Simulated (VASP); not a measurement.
# NbRh (P4/mmm) in VASP: relaxation of the atoms with r2SCAN

Aim: the relaxation of the atoms of NbRh with r2SCAN.

Everything below comes from runs of VASP 6.6.1. Logs are shortened: lines on timing, memory, paths and dates and some standing lists are left out, and cuts for length are marked.

## (1) The cell of the first run

The structure is tetragonal, space group P4/mmm (No. 123). Conventional cell: a = 2.790 Å, b = 2.790 Å, c = 3.776 Å, α = 90.00°, β = 90.00°, γ = 90.00°. Within 3.6 Å of Nb (site symmetry 4/mmm) lie 8 Rh at 2.73 Å and 4 Nb at 2.79 Å. Rh (site symmetry 4/mmm) has 8 Nb at 2.73 Å and 4 Rh at 2.79 Å within 3.6 Å.

## (2) Relaxation of the atoms, r2SCAN

Input file POSCAR:

```
NbRh
1.0
    2.7900048400      0.0000000000      0.0000000000
    0.0000000000      2.7900048400      0.0000000000
    0.0000000000      0.0000000000      3.7763882400
Nb Rh
1 1
Direct
    0.0000000000      0.0000000000      0.0000000000
    0.5000000000      0.5000000000      0.5000000000
```

Input file INCAR.step1:

```
SYSTEM = NbRh
PREC = Accurate
ENCUT = 520
ISMEAR = -1
SIGMA = 0.1
LREAL = .False.
LASPH = .True.
NELM = 80
GGA = PE
ALGO = Normal
EDIFF = 1E-4
LWAVE = .True.
LCHARG = .False.
```

Input file INCAR.step2:

```
SYSTEM = NbRh
PREC = Accurate
ENCUT = 520
EDIFF = 1E-6
ISMEAR = -1
SIGMA = 0.1
LREAL = .False.
LASPH = .True.
NELM = 80
ALGO = Normal
ISIF = 2
LWAVE = .False.
LCHARG = .False.
METAGGA = R2SCAN
LMIXTAU = .True.
IBRION = 2
NSW = 50
EDIFFG = -0.01
ISTART = 1
```

Input file KPOINTS:

```
regular mesh
0
Gamma
  12 12 9
  0 0 0
```

Potentials or basis: VASP PAW PBE potentials, release 64 (Nb_sv, Rh_pv).

Launch:

```sh
$ cat potpaw_PBE.64/Nb_sv/POTCAR potpaw_PBE.64/Rh_pv/POTCAR > POTCAR
$ cp INCAR.step1 INCAR
$ mpirun -np 1 vasp_std > vasp.out
$ cp INCAR.step2 INCAR
$ mpirun -np 1 vasp_std > vasp.out
```

OUTCAR:

```text
SYSTEM = NbRh
   PREC = Accurate
   ENCUT = 520
   EDIFF = 1E-6
   ISMEAR = -1
   LREAL = .False.
   LASPH = .True.
   NELM = 80
   ISIF = 2
   METAGGA = R2SCAN
   IBRION = 2
   NSW = 50
   EDIFFG = -0.01
   ISTART = 1

 ion  position               nearest neighbor table
   1  0.000  0.000  0.000-   2 2.73   2 2.73   2 2.73   2 2.73   2 2.73   2 2.73   2 2.73   2 2.73

   2  0.500  0.500  0.500-   1 2.73   1 2.73   1 2.73   1 2.73   1 2.73   1 2.73   1 2.73   1 2.73

  LATTYP: Found a simple tetragonal cell.
 ALAT       =     2.7900048400
 C/A-ratio  =     1.3535418240

  Lattice vectors:

 A1 = (   2.7900048400,   0.0000000000,   0.0000000000)
 A2 = (   0.0000000000,   2.7900048400,   0.0000000000)
 A3 = (   0.0000000000,   0.0000000000,   3.7763882400)

Analysis of symmetry for initial positions (statically):
=====================================================================
 Subroutine PRICEL returns:
 Original cell was already a primitive cell.

 Routine SETGRP: Setting up the symmetry group for a
 simple tetragonal supercell.

 Subroutine GETGRP returns: Found 16 space group operations
 (whereof 16 operations were pure point group operations)
 out of a pool of 16 trial point group operations.

The static configuration has the point symmetry D_4h.

Analysis of symmetry for dynamics (positions and initial velocities):
=====================================================================
 Subroutine PRICEL returns:
 Original cell was already a primitive cell.

 Routine SETGRP: Setting up the symmetry group for a
 simple tetragonal supercell.

 Subroutine GETGRP returns: Found 16 space group operations
 (whereof 16 operations were pure point group operations)
 out of a pool of 16 trial point group operations.

The dynamic configuration has the point symmetry D_4h.

 Subroutine INISYM returns: Found 16 space group operations
 (whereof 16 operations are pure point group operations),
 and found     1 'primitive' translations

----------------------------------------------------------------------------------------

                                     Primitive cell

  volume of cell :      29.3959

  direct lattice vectors                    reciprocal lattice vectors
     2.790004840  0.000000000  0.000000000     0.358422317  0.000000000  0.000000000
     0.000000000  2.790004840  0.000000000     0.000000000  0.358422317  0.000000000
     0.000000000  0.000000000  3.776388240     0.000000000  0.000000000  0.264803282

  length of vectors
     2.790004840  2.790004840  3.776388240     0.358422317  0.358422317  0.264803282

  position of ions in fractional coordinates (direct lattice)
     0.000000000  0.000000000  0.000000000
     0.500000000  0.500000000  0.500000000

  ion indices of the primitive-cell ions
   primitive index   ion index
                 1           1
                 2           2

----------------------------------------------------------------------------------------

 KPOINTS: regular mesh

Automatic generation of k-mesh.
 Grid dimensions read from file:
 generate k-points for:   12   12    9

 Generating k-lattice:

  Cartesian coordinates                     Fractional coordinates (reciprocal lattice)
     0.029868526  0.000000000  0.000000000     0.083333333  0.000000000  0.000000000
     0.000000000  0.029868526  0.000000000     0.000000000  0.083333333  0.000000000
     0.000000000  0.000000000  0.029422587     0.000000000  0.000000000  0.111111111

  Length of vectors
     0.029868526  0.029868526  0.029422587

  Shift w.r.t. Gamma in fractional coordinates (k-lattice)
     0.000000000  0.000000000  0.000000000

 Subroutine IBZKPT returns following result:
 ===========================================

 Found    140 irreducible k-points:

 Following reciprocal coordinates:
            Coordinates               Weight
  0.000000  0.000000  0.000000      1.000000
  0.083333  0.000000  0.000000      4.000000
  0.166667  0.000000  0.000000      4.000000
  0.250000  0.000000  0.000000      4.000000
  0.333333  0.000000  0.000000      4.000000
  0.416667  0.000000  0.000000      4.000000
[... 16 lines left out ...]
  0.333333  0.333333  0.000000      4.000000
  0.416667  0.333333  0.000000      8.000000
 [... further k-points ...]
   k-points           NKPTS =    140   k-points in BZ     NKDIM =    140   number of bands    NBANDS=     18
   number of dos      NEDOS =    301   number of ions     NIONS =      2
   total plane-waves  NPLWV =  16128
   dimension x,y,z NGX =    24 NGY =   24 NGZ =   28
   dimension x,y,z NGXF=    48 NGYF=   48 NGZF=   56
   ions per type =               1   1
   NGX,Y,Z   is equivalent  to a cutoff of  14.30, 14.30, 12.33 a.u.
   NGXF,Y,Z  is equivalent  to a cutoff of  28.60, 28.60, 24.65 a.u.
 SYSTEM =  NbRh
   PREC   = accura    normal or accurate (medium, high low for compatibility)
   ISTART =      1    job   : 0-new  1-cont  2-samecut
   ICHARG =      0    charge: 1-file 2-atom 10-const
   ISPIN  =      1    spin polarized calculation?
   LNONCOLLINEAR =      F non collinear calculations
   LSORBIT =      F    spin-orbit coupling
   LASPH  =      T    aspherical Exc in radial PAW
   ENCUT  =  520.0 eV  38.22 Ry    6.18 a.u.   5.19  5.19  7.02*2*pi/ulx,y,z
   NELM   =     80;   NELMIN=  2; NELMDL=  0     # of ELM steps
   EDIFF  = 0.1E-05   stopping-criterion for ELM
   LREAL  =      F    real-space projection
   EDIFFG = -.1E-01   stopping-criterion for IOM
   NSW    =     50    number of steps for IOM
   IBRION =      2    ionic relax: 0-MD 1-quasi-New 2-CG
   NFREE  =      1    steps in history (QN), initial steepest desc. (CG)
   ISIF   =      2    stress and relaxation
   ISYM   =      2    0-nonsym 1-usesym 2-fastsym
   POTIM  = 0.5000    time-step for ionic-motion
   TEBEG  =    0.0;   TEEND  =   0.0 temperature during run
   PSTRESS=    0.0 pullay stress
   NELECT =      28.0000    total number of electrons
   NUPDOWN=      -1.0000    fix difference up-down
   EMIN   =  10.00;   EMAX   =-10.00  energy-range for DOS
   EFERMI =   0.00;   METHOD = LEGACY
   ISMEAR =    -1;   SIGMA  =   0.10  broadening in eV -4-tet -1-fermi 0-gaus
   EFERMI_NEDOS =   21; number of points for ismear=-14 and -15
   IALGO  =     38    algorithm
   IMIX   =      4    mixing-type and parameters
     AMIX     =   0.40;   BMIX     =  1.00
     AMIX_MAG =   1.60;   BMIX_MAG =  1.00
  volume/ion in A,a.u.               =      14.70        99.19
  Fermi-wavevector in a.u.,A,eV,Ry     =   1.610764  3.043903 35.301153  2.594562
  Thomas-Fermi vector in A             =   2.706262
   LORBIT       =      0    0 simple, 1 ext, 2 COOP (PROOUT), +10 PAW based schemes
   METAGGA = R2SCAN    functional components
   LHFCALC =     F    Hartree Fock is set to
   AEXX    =    0.0000 exact exchange contribution
   IVDW    =     0    specifies the selected vdW correction
   LEPSILON=     F    determine dielectric tensor
   LRPA    =     F    only Hartree local field effects (RPA)
 conjugate gradient relaxation of ions
 non-spin polarized calculation
  energy-cutoff  :      520.00
  volume of cell :       29.40
 maximum number of plane-waves:       812
 NGX is ok and might be reduce to    24
   NGX = 11   NGY = 11   NGZ = 15

 number of electron      28.0000005 magnetization

 Free energy of the ion-electron system (eV)
  ---------------------------------------------------
  ext. energy  EPLUGINS =         0.00000000
  ---------------------------------------------------
  free energy    TOTEN  =       -49.82111390 eV

  energy without entropy =      -49.77102371  energy(sigma->0) =      -49.79606881

 E-fermi :  12.8388     XC(G=0): -14.8409

 val. band max:       12.8382843039   @ k =   0.4167   0.0833   0.3333
 cond. band min:      12.8525333733   @ k =   0.3333   0.1667   0.1111
 fundamental gap:      0.0142490694
 Fermi energy:        12.8388170058

 k-point     1 :       0.0000    0.0000    0.0000
  band No.  band energies     occupation
      1     -43.8626      2.00000
      2     -35.2410      2.00000
      3     -34.9714      2.00000
      4     -34.9714      2.00000
      5     -19.2240      2.00000
      6     -18.5775      2.00000
[... 10 lines left out ...]
     17      17.4104      0.00000
     18      17.5879      0.00000

 k-point     2 :       0.0833    0.0000    0.0000
  band No.  band energies     occupation
      1     -43.8528      2.00000
      2     -35.2383      2.00000
      3     -34.9912      2.00000
      4     -34.9695      2.00000
      5     -19.2178      2.00000
      6     -18.6683      2.00000
[... 10 lines left out ...]
     17      17.3261      0.00000
     18      17.4390      0.00000

 k-point     3 :       0.1667    0.0000    0.0000
  band No.  band energies     occupation
      1     -43.8261      2.00000
      2     -35.2307      2.00000
      3     -35.0450      2.00000
      4     -34.9644      2.00000
      5     -19.2008      2.00000
      6     -18.9110      2.00000
[... 10 lines left out ...]
     17      16.6182      0.00000
     18      17.0884      0.00000

 k-point     4 :       0.2500    0.0000    0.0000
  band No.  band energies     occupation
      1     -43.7893      2.00000
      2     -35.2204      2.00000
      3     -35.1178      2.00000
      4     -34.9575      2.00000
      5     -19.2316      2.00000
      6     -19.1776      2.00000
[... 10 lines left out ...]
     17      15.7111      0.00000
     18      16.7426      0.00000

 k-point     5 :       0.3333    0.0000    0.0000
  band No.  band energies     occupation
      1     -43.7523      2.00000
      2     -35.2101      2.00000
      3     -35.1899      2.00000
      4     -34.9505      2.00000
      5     -19.5407      2.00000
      6     -19.1542      2.00000
[... 10 lines left out ...]
     17      15.3398      0.00000
     18      16.3659      0.00000

 k-point     6 :       0.4167    0.0000    0.0000
  band No.  band energies     occupation
      1     -43.7249      2.00000
      2     -35.2422      2.00000
      3     -35.2026      2.00000
      4     -34.9454      2.00000
      5     -19.7603      2.00000
      6     -19.1371      2.00000
[... 10 lines left out ...]
     17      15.7843      0.00000
     18      16.0637      0.00000

 k-point     7 :       0.5000    0.0000    0.0000
  band No.  band energies     occupation
      1     -43.7149      2.00000
      2     -35.2613      2.00000
      3     -35.1998      2.00000
      4     -34.9436      2.00000
      5     -19.8394      2.00000
      6     -19.1308      2.00000
[... 10 lines left out ...]
     17      15.8375      0.00000
     18      15.9458      0.00000

 k-point     8 :       0.0833    0.0833    0.0000
  band No.  band energies     occupation
      1     -43.8431      2.00000
      2     -35.2356      2.00000
      3     -34.9897      2.00000
      4     -34.9890      2.00000
      5     -19.2113      2.00000
      6     -18.6681      2.00000
[... 10 lines left out ...]
     17      17.0896      0.00000
     18      17.3058      0.00000
[... 229 lines left out ...]
     17      14.9253      0.00000
     18      16.9619      0.00000

 k-point    20 :       0.3333    0.2500    0.0000
  band No.  band energies     occupation
      1     -43.6769      2.00000
      2     -35.1927      2.00000
      3     -35.1791      2.00000
      4     -35.1000      2.00000
      5     -19.4486      2.00000
      6     -19.1082      2.00000
[... 10 lines left out ...]
     17      15.5859      0.00000
     18      16.8187      0.00000

 k-point    21 :       0.4167    0.2500    0.0000
  band No.  band energies     occupation
      1     -43.6491      2.00000
      2     -35.2322      2.00000
      3     -35.1859      2.00000
      4     -35.0958      2.00000
      5     -19.6581      2.00000
      6     -19.0796      2.00000
[... 10 lines left out ...]
     17      16.5644      0.00000
     18      16.6097      0.00000

 k-point    22 :       0.5000    0.2500    0.0000
  band No.  band energies     occupation
      1     -43.6388      2.00000
      2     -35.2516      2.00000
      3     -35.1834      2.00000
      4     -35.0942      2.00000
      5     -19.7337      2.00000
      6     -19.0688      2.00000
[... 10 lines left out ...]
     17      16.4167      0.00000
     18      16.9599      0.00000

 k-point    23 :       0.3333    0.3333    0.0000
  band No.  band energies     occupation
      1     -43.6388      2.00000
      2     -35.1840      2.00000
      3     -35.1751      2.00000
      4     -35.1724      2.00000
      5     -19.4198      2.00000
      6     -19.3794      2.00000
[... 10 lines left out ...]
     17      15.7868      0.00000
     18      16.8825      0.00000

 k-point    24 :       0.4167    0.3333    0.0000
  band No.  band energies     occupation
      1     -43.6106      2.00000
      2     -35.2274      2.00000
      3     -35.1776      2.00000
      4     -35.1699      2.00000
      5     -19.6064      2.00000
      6     -19.3642      2.00000
[... 10 lines left out ...]
     17      16.7078      0.00000
     18      16.7681      0.00000

 [... further k-points ...]

------------------------ aborting loop because EDIFF is reached ----------------------------------------

  FORCE on cell =-STRESS in cart. coord.  units (eV):
  Direction    XX          YY          ZZ          XY          YZ          ZX
  --------------------------------------------------------------------------------------
  -------------------------------------------------------------------------------------
  Total        3.1001126      3.1001126      3.2363261      0.0000000     -0.0000000     -0.0000000
  in kB      168.9668453    168.9668453    176.3909559      0.0000000     -0.0000000     -0.0000000
  external PRESSURE =     171.4415489 kB  Pullay stress =       0.0000000 kB

 VOLUME and BASIS-vectors are now :
 -----------------------------------------------------------------------------
  energy-cutoff  :      520.00
  volume of cell :       29.40
      direct lattice vectors                 reciprocal lattice vectors
     2.790004840  0.000000000  0.000000000     0.358422317  0.000000000  0.000000000
     0.000000000  2.790004840  0.000000000     0.000000000  0.358422317  0.000000000
     0.000000000  0.000000000  3.776388240     0.000000000  0.000000000  0.264803282

 POSITION                                       TOTAL-FORCE (eV/Angst)
 -----------------------------------------------------------------------------------
      0.00000      0.00000      0.00000         0.000000      0.000000      0.000000
      1.39500      1.39500      1.88819         0.000000      0.000000      0.000000
 -----------------------------------------------------------------------------------
    total drift:                                0.000000      0.000000     -0.000000

  FREE ENERGIE OF THE ION-ELECTRON SYSTEM (eV)
  ---------------------------------------------------
  free  energy   TOTEN  =       -49.8211139045 eV

  energy  without entropy=      -49.7710237060  energy(sigma->0) =      -49.79606881

 reached required accuracy - stopping structural energy minimisation
```

Run time: 4.8 min. Hardware: 1 thread of AMD EPYC 7R13, shared host; peak memory 0.18 GiB.

Results:

- Free energy: -49.8211 eV
- Pressure after relaxing: 17.1 GPa
- Band gap on the k mesh: zero (band 14 reaches 16.58 eV, above the bottom of band 15 at 11.33 eV)

Stress tensor (GPa, compression positive):
```
16.90  0.00  0.00
 0.00 16.90  0.00
 0.00  0.00 17.64
```

Final structure:
```xyz
2
Lattice="2.7900 0.0000 0.0000 0.0000 2.7900 0.0000 0.0000 0.0000 3.7764" Properties=species:S:1:pos:R:3 pbc="T T T"
Nb    0.0000    0.0000    0.0000
Rh    1.3950    1.3950    1.8882
```

Levels at points of the mesh, in eV from the Fermi level:
| k point | band 11 | band 12 | band 13 | band 14 | band 15 | band 16 | band 17 | band 18 |
| --- | --- | --- | --- | --- | --- | --- | --- | --- |
| (0.00, 0.00, 0.00) | -2.55 | -2.55 | -1.18 | -0.79 | 1.29 | 4.57 | 4.57 | 4.75 |
| (0.50, 0.00, 0.00) | -3.19 | -2.09 | -1.88 | -1.64 | -1.51 | 1.45 | 3.00 | 3.11 |
| (0.50, 0.50, 0.00) | -5.56 | 0.71 | 1.59 | 3.74 | 3.74 | 4.00 | 4.00 | 4.32 |

Caveat: the relaxation stopped at its first step, so nothing moved; the PAW data sets were made with another functional, which shifts forces and pressure a little.
